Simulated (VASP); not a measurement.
# NaCl (Fm-3m) in VASP: single point with PBEsol

Aim: the single point of NaCl with PBEsol.

All numbers are computed with VASP 6.6.1; they aren't measurements. Logs are shortened: lines on timing, memory, paths and dates and some standing lists are left out, and cuts for length are marked.

### Step 1. The crystal as given

Symmetry: Fm-3m, No. 225, cubic system. The conventional cell has a = 5.620 Å, b = 5.620 Å, c = 5.620 Å, α = 90.00°, β = 90.00°, γ = 90.00°. Around Na (site symmetry m-3m) lie 6 Cl at 2.81 Å. Around Cl (site symmetry m-3m) lie 6 Na at 2.81 Å.

### Step 2. Single point, PBEsol

Input file INCAR:

```
PREC = Accurate
ENCUT = 520
EDIFF = 1E-6
ISMEAR = 0
SIGMA = 0.1
LREAL = False
LASPH = True
NELM = 60
ALGO = Normal
ISIF = 2
LWAVE = False
LCHARG = False
GGA = PS
NBANDS = 14
```

Input file KPOINTS:

```
regular mesh
0
Gamma
  6 6 6
```

Input file POSCAR:

```
NaCl
1.0
   -2.8100000000      0.0000000000      2.8100000000
    0.0000000000      2.8100000000      2.8100000000
   -2.8100000000      2.8100000000      0.0000000000
Na Cl
1 1
Direct
    0.0000000000      0.0000000000      0.0000000000
    0.5000000000      0.5000000000      0.5000000000
```

Potentials or basis: VASP PAW PBE potentials, release 64 (Na_pv, Cl).

Command:

```bash
> cat potpaw_PBE.64/Na_pv/POTCAR potpaw_PBE.64/Cl/POTCAR > POTCAR
> mpirun -np 1 vasp_std > vasp.out
```

OUTCAR:

```text
PREC = Accurate
   ENCUT = 520
   EDIFF = 1E-6
   ISMEAR = 0
   LREAL = False
   LASPH = True
   NELM = 60
   ISIF = 2
   GGA = PS

 ion  position               nearest neighbor table
   1  0.000  0.000  0.000-
   2  0.500  0.500  0.500-

  LATTYP: Found a face centered cubic cell.
 ALAT       =     5.6200000000

  Lattice vectors:

 A1 = (  -2.8100000000,   0.0000000000,   2.8100000000)
 A2 = (   0.0000000000,   2.8100000000,   2.8100000000)
 A3 = (  -2.8100000000,   2.8100000000,   0.0000000000)

Analysis of symmetry for initial positions (statically):
=====================================================================
 Subroutine PRICEL returns:
 Original cell was already a primitive cell.

 Routine SETGRP: Setting up the symmetry group for a
 face centered cubic supercell.

 Subroutine GETGRP returns: Found 48 space group operations
 (whereof 48 operations were pure point group operations)
 out of a pool of 48 trial point group operations.

The static configuration has the point symmetry O_h .

Analysis of symmetry for dynamics (positions and initial velocities):
=====================================================================
 Subroutine PRICEL returns:
 Original cell was already a primitive cell.

 Routine SETGRP: Setting up the symmetry group for a
 face centered cubic supercell.

 Subroutine GETGRP returns: Found 48 space group operations
 (whereof 48 operations were pure point group operations)
 out of a pool of 48 trial point group operations.

The dynamic configuration has the point symmetry O_h .

 Subroutine INISYM returns: Found 48 space group operations
 (whereof 48 operations are pure point group operations),
 and found     1 'primitive' translations

----------------------------------------------------------------------------------------

                                     Primitive cell

  volume of cell :      44.3761

  direct lattice vectors                    reciprocal lattice vectors
    -2.810000000  0.000000000  2.810000000    -0.177935943 -0.177935943  0.177935943
     0.000000000  2.810000000  2.810000000     0.177935943  0.177935943  0.177935943
    -2.810000000  2.810000000  0.000000000    -0.177935943  0.177935943 -0.177935943

  length of vectors
     3.973940110  3.973940110  3.973940110     0.308194094  0.308194094  0.308194094

  position of ions in fractional coordinates (direct lattice)
     0.000000000  0.000000000  0.000000000
     0.500000000  0.500000000  0.500000000

  ion indices of the primitive-cell ions
   primitive index   ion index
                 1           1
                 2           2

----------------------------------------------------------------------------------------

 KPOINTS: regular mesh

Automatic generation of k-mesh.
 Grid dimensions read from file:
 generate k-points for:    6    6    6

 Generating k-lattice:

  Cartesian coordinates                     Fractional coordinates (reciprocal lattice)
    -0.029655991 -0.029655991  0.029655991     0.166666667  0.000000000  0.000000000
     0.029655991  0.029655991  0.029655991     0.000000000  0.166666667  0.000000000
    -0.029655991  0.029655991 -0.029655991     0.000000000  0.000000000  0.166666667

  Length of vectors
     0.051365682  0.051365682  0.051365682

  Shift w.r.t. Gamma in fractional coordinates (k-lattice)
     0.000000000  0.000000000  0.000000000

 Subroutine IBZKPT returns following result:
 ===========================================

 Found     16 irreducible k-points:

 Following reciprocal coordinates:
            Coordinates               Weight
  0.000000  0.000000  0.000000      1.000000
  0.166667  0.000000  0.000000      8.000000
  0.333333  0.000000  0.000000      8.000000
  0.500000  0.000000  0.000000      4.000000
  0.166667  0.166667  0.000000      6.000000
  0.333333  0.166667  0.000000     24.000000
[... 8 lines left out ...]
 -0.333333  0.333333  0.166667     24.000000
 -0.333333  0.500000  0.166667     12.000000
   k-points           NKPTS =     16   k-points in BZ     NKDIM =     16   number of bands    NBANDS=     14
   number of dos      NEDOS =    301   number of ions     NIONS =      2
   total plane-waves  NPLWV =  27000
   dimension x,y,z NGX =    30 NGY =   30 NGZ =   30
   dimension x,y,z NGXF=    60 NGYF=   60 NGZF=   60
   ions per type =               1   1
   NGX,Y,Z   is equivalent  to a cutoff of  12.55, 12.55, 12.55 a.u.
   NGXF,Y,Z  is equivalent  to a cutoff of  25.10, 25.10, 25.10 a.u.
 SYSTEM =  unknown system
   PREC   = accura    normal or accurate (medium, high low for compatibility)
   ISTART =      0    job   : 0-new  1-cont  2-samecut
   ICHARG =      2    charge: 1-file 2-atom 10-const
   ISPIN  =      1    spin polarized calculation?
   LNONCOLLINEAR =      F non collinear calculations
   LSORBIT =      F    spin-orbit coupling
   LASPH  =      T    aspherical Exc in radial PAW
   ENCUT  =  520.0 eV  38.22 Ry    6.18 a.u.   7.39  7.39  7.39*2*pi/ulx,y,z
   NELM   =     60;   NELMIN=  2; NELMDL= -5     # of ELM steps
   EDIFF  = 0.1E-05   stopping-criterion for ELM
   LREAL  =      F    real-space projection
   EDIFFG = 0.1E-04   stopping-criterion for IOM
   NSW    =      0    number of steps for IOM
   IBRION =     -1    ionic relax: 0-MD 1-quasi-New 2-CG
   NFREE  =      0    steps in history (QN), initial steepest desc. (CG)
   ISIF   =      2    stress and relaxation
   ISYM   =      2    0-nonsym 1-usesym 2-fastsym
   POTIM  = 0.5000    time-step for ionic-motion
   TEBEG  =    0.0;   TEEND  =   0.0 temperature during run
   PSTRESS=    0.0 pullay stress
   NELECT =      14.0000    total number of electrons
   NUPDOWN=      -1.0000    fix difference up-down
   EMIN   =  10.00;   EMAX   =-10.00  energy-range for DOS
   EFERMI =   0.00;   METHOD = LEGACY
   ISMEAR =     0;   SIGMA  =   0.10  broadening in eV -4-tet -1-fermi 0-gaus
   EFERMI_NEDOS =   21; number of points for ismear=-14 and -15
   IALGO  =     38    algorithm
   IMIX   =      4    mixing-type and parameters
     AMIX     =   0.40;   BMIX     =  1.00
     AMIX_MAG =   1.60;   BMIX_MAG =  1.00
  volume/ion in A,a.u.               =      22.19       149.73
  Fermi-wavevector in a.u.,A,eV,Ry     =   1.114469  2.106040 16.898985  1.242040
  Thomas-Fermi vector in A             =   2.251064
   LORBIT       =      0    0 simple, 1 ext, 2 COOP (PROOUT), +10 PAW based schemes
   GGA     = PS    functional components
   LHFCALC =     F    Hartree Fock is set to
   AEXX    =    0.0000 exact exchange contribution
   IVDW    =     0    specifies the selected vdW correction
   LEPSILON=     F    determine dielectric tensor
   LRPA    =     F    only Hartree local field effects (RPA)
 non-spin polarized calculation
 Gauss-broadening in eV      SIGMA  =   0.10
  energy-cutoff  :      520.00
  volume of cell :       44.38
 maximum number of plane-waves:      1243
 NGX is ok and might be reduce to    30
   NGX = 15   NGY = 15   NGZ = 15

 number of electron      14.0000000 magnetization

 Free energy of the ion-electron system (eV)
  ---------------------------------------------------
  ext. energy  EPLUGINS =         0.00000000
  ---------------------------------------------------
  free energy    TOTEN  =        -6.99810978 eV

  energy without entropy =       -6.99810978  energy(sigma->0) =       -6.99810978

 E-fermi :  -0.3062     XC(G=0):  -8.3805

 val. band max:       -0.7232625358   @ k =   0.0000   0.0000   0.0000
 cond. band min:       4.2474831904   @ k =   0.0000   0.0000   0.0000
 fundamental gap:      4.9707457261
 Fermi energy:        -0.3062194985

 k-point     1 :       0.0000    0.0000    0.0000
  band No.  band energies     occupation
      1     -21.3547      2.00000
      2     -21.3547      2.00000
      3     -21.3547      2.00000
      4     -13.3919      2.00000
      5      -0.7233      2.00000
      6      -0.7233      2.00000
      7      -0.7233      2.00000
      8       4.2475      0.00000
      9      10.2845      0.00000
     10      10.2845      0.00000
     11      10.2845      0.00000
     12      12.5191      0.00000
     13      12.5191      0.00000
     14      13.9107      0.00000

 k-point     2 :       0.1667    0.0000    0.0000
  band No.  band energies     occupation
      1     -21.3629      2.00000
      2     -21.3553      2.00000
      3     -21.3553      2.00000
      4     -13.3065      2.00000
      5      -1.3536      2.00000
      6      -0.7954      2.00000
      7      -0.7954      2.00000
      8       5.0780      0.00000
      9       9.4639      0.00000
     10      10.5746      0.00000
     11      10.5746      0.00000
     12      12.1849      0.00000
     13      12.1849      0.00000
     14      15.1044      0.00000

 k-point     3 :       0.3333    0.0000    0.0000
  band No.  band energies     occupation
      1     -21.3790      2.00000
      2     -21.3565      2.00000
      3     -21.3565      2.00000
      4     -13.1281      2.00000
      5      -2.3199      2.00000
      6      -0.9327      2.00000
      7      -0.9327      2.00000
      8       6.1785      0.00000
      9       9.2630      0.00000
     10      10.3970      0.00000
     11      10.3970      0.00000
     12      13.2755      0.00000
     13      13.2755      0.00000
     14      14.4430      0.00000

 k-point     4 :       0.5000    0.0000    0.0000
  band No.  band energies     occupation
      1     -21.3869      2.00000
      2     -21.3571      2.00000
      3     -21.3571      2.00000
      4     -13.0346      2.00000
      5      -2.7275      2.00000
      6      -0.9984      2.00000
      7      -0.9984      2.00000
      8       6.3714      0.00000
      9       9.8605      0.00000
     10      10.1641      0.00000
     11      10.1641      0.00000
     12      14.1738      0.00000
     13      15.4795      0.00000
     14      15.4795      0.00000

 k-point     5 :       0.1667    0.1667    0.0000
  band No.  band energies     occupation
      1     -21.3622      2.00000
      2     -21.3569      2.00000
      3     -21.3569      2.00000
      4     -13.2820      2.00000
      5      -1.3743      2.00000
      6      -0.8941      2.00000
      7      -0.8941      2.00000
      8       5.3548      0.00000
      9       8.9969      0.00000
     10      10.9313      0.00000
     11      10.9313      0.00000
[... 140 lines left out ...]
 k-point    14 :       0.5000    0.3333    0.1667
  band No.  band energies     occupation
      1     -21.3760      2.00000
      2     -21.3643      2.00000
      3     -21.3596      2.00000
      4     -13.0378      2.00000
      5      -2.2444      2.00000
      6      -1.5002      2.00000
      7      -1.1647      2.00000
      8       7.5604      0.00000
      9       8.3041      0.00000
     10       9.0120      0.00000
     11      11.5214      0.00000
     12      12.8169      0.00000
     13      15.2713      0.00000
     14      15.8912      0.00000

 k-point    15 :      -0.3333    0.3333    0.1667
  band No.  band energies     occupation
      1     -21.3766      2.00000
      2     -21.3669      2.00000
      3     -21.3614      2.00000
      4     -12.9844      2.00000
      5      -2.2556      2.00000
      6      -1.7502      2.00000
      7      -1.2775      2.00000
      8       8.0419      0.00000
      9       8.3898      0.00000
     10       9.1208      0.00000
     11      11.0736      0.00000
     12      13.4420      0.00000
     13      14.8730      0.00000
     14      15.9673      0.00000

 k-point    16 :      -0.3333    0.5000    0.1667
  band No.  band energies     occupation
      1     -21.3734      2.00000
      2     -21.3668      2.00000
      3     -21.3653      2.00000
      4     -12.9719      2.00000
      5      -2.2211      2.00000
      6      -1.6737      2.00000
      7      -1.4678      2.00000
      8       7.6125      0.00000
      9       8.0042      0.00000
     10       9.6567      0.00000
     11      11.2781      0.00000
     12      14.4083      0.00000
     13      15.5162      0.00000
     14      15.5922      0.00000

------------------------ aborting loop because EDIFF is reached ----------------------------------------

  FORCE on cell =-STRESS in cart. coord.  units (eV):
  Direction    XX          YY          ZZ          XY          YZ          ZX
  --------------------------------------------------------------------------------------
  -------------------------------------------------------------------------------------
  Total       -0.0618599     -0.0618599     -0.0618599      0.0000000      0.0000000     -0.0000000
  in kB       -2.2334219     -2.2334219     -2.2334219      0.0000000      0.0000000     -0.0000000
  external PRESSURE =      -2.2334219 kB  Pullay stress =       0.0000000 kB

 VOLUME and BASIS-vectors are now :
 -----------------------------------------------------------------------------
  energy-cutoff  :      520.00
  volume of cell :       44.38
      direct lattice vectors                 reciprocal lattice vectors
    -2.810000000  0.000000000  2.810000000    -0.177935943 -0.177935943  0.177935943
     0.000000000  2.810000000  2.810000000     0.177935943  0.177935943  0.177935943
    -2.810000000  2.810000000  0.000000000    -0.177935943  0.177935943 -0.177935943

 POSITION                                       TOTAL-FORCE (eV/Angst)
 -----------------------------------------------------------------------------------
      0.00000      0.00000      0.00000         0.000000      0.000000      0.000000
     -2.81000      2.81000      2.81000        -0.000000     -0.000000      0.000000
 -----------------------------------------------------------------------------------
    total drift:                               -0.000000     -0.000000      0.000000

  FREE ENERGIE OF THE ION-ELECTRON SYSTEM (eV)
  ---------------------------------------------------
  free  energy   TOTEN  =        -6.9981097817 eV

  energy  without entropy=       -6.9981097817  energy(sigma->0) =       -6.99810978
```

Run time: 8.4 s. Hardware: 1 thread of Intel Xeon 6975P-C (Granite Rapids), shared host; peak memory 0.15 GiB.

What came out:

```yaml
Free_energy: -6.9981 eV
Pressure: -0.2 GPa
Band_gap_on_the_k_mesh: 4.97 eV, direct
```

Caveat: the PAW data sets were made with another functional, which shifts forces and pressure a little. As with any semilocal functional, this PBEsol gap is likely too small.
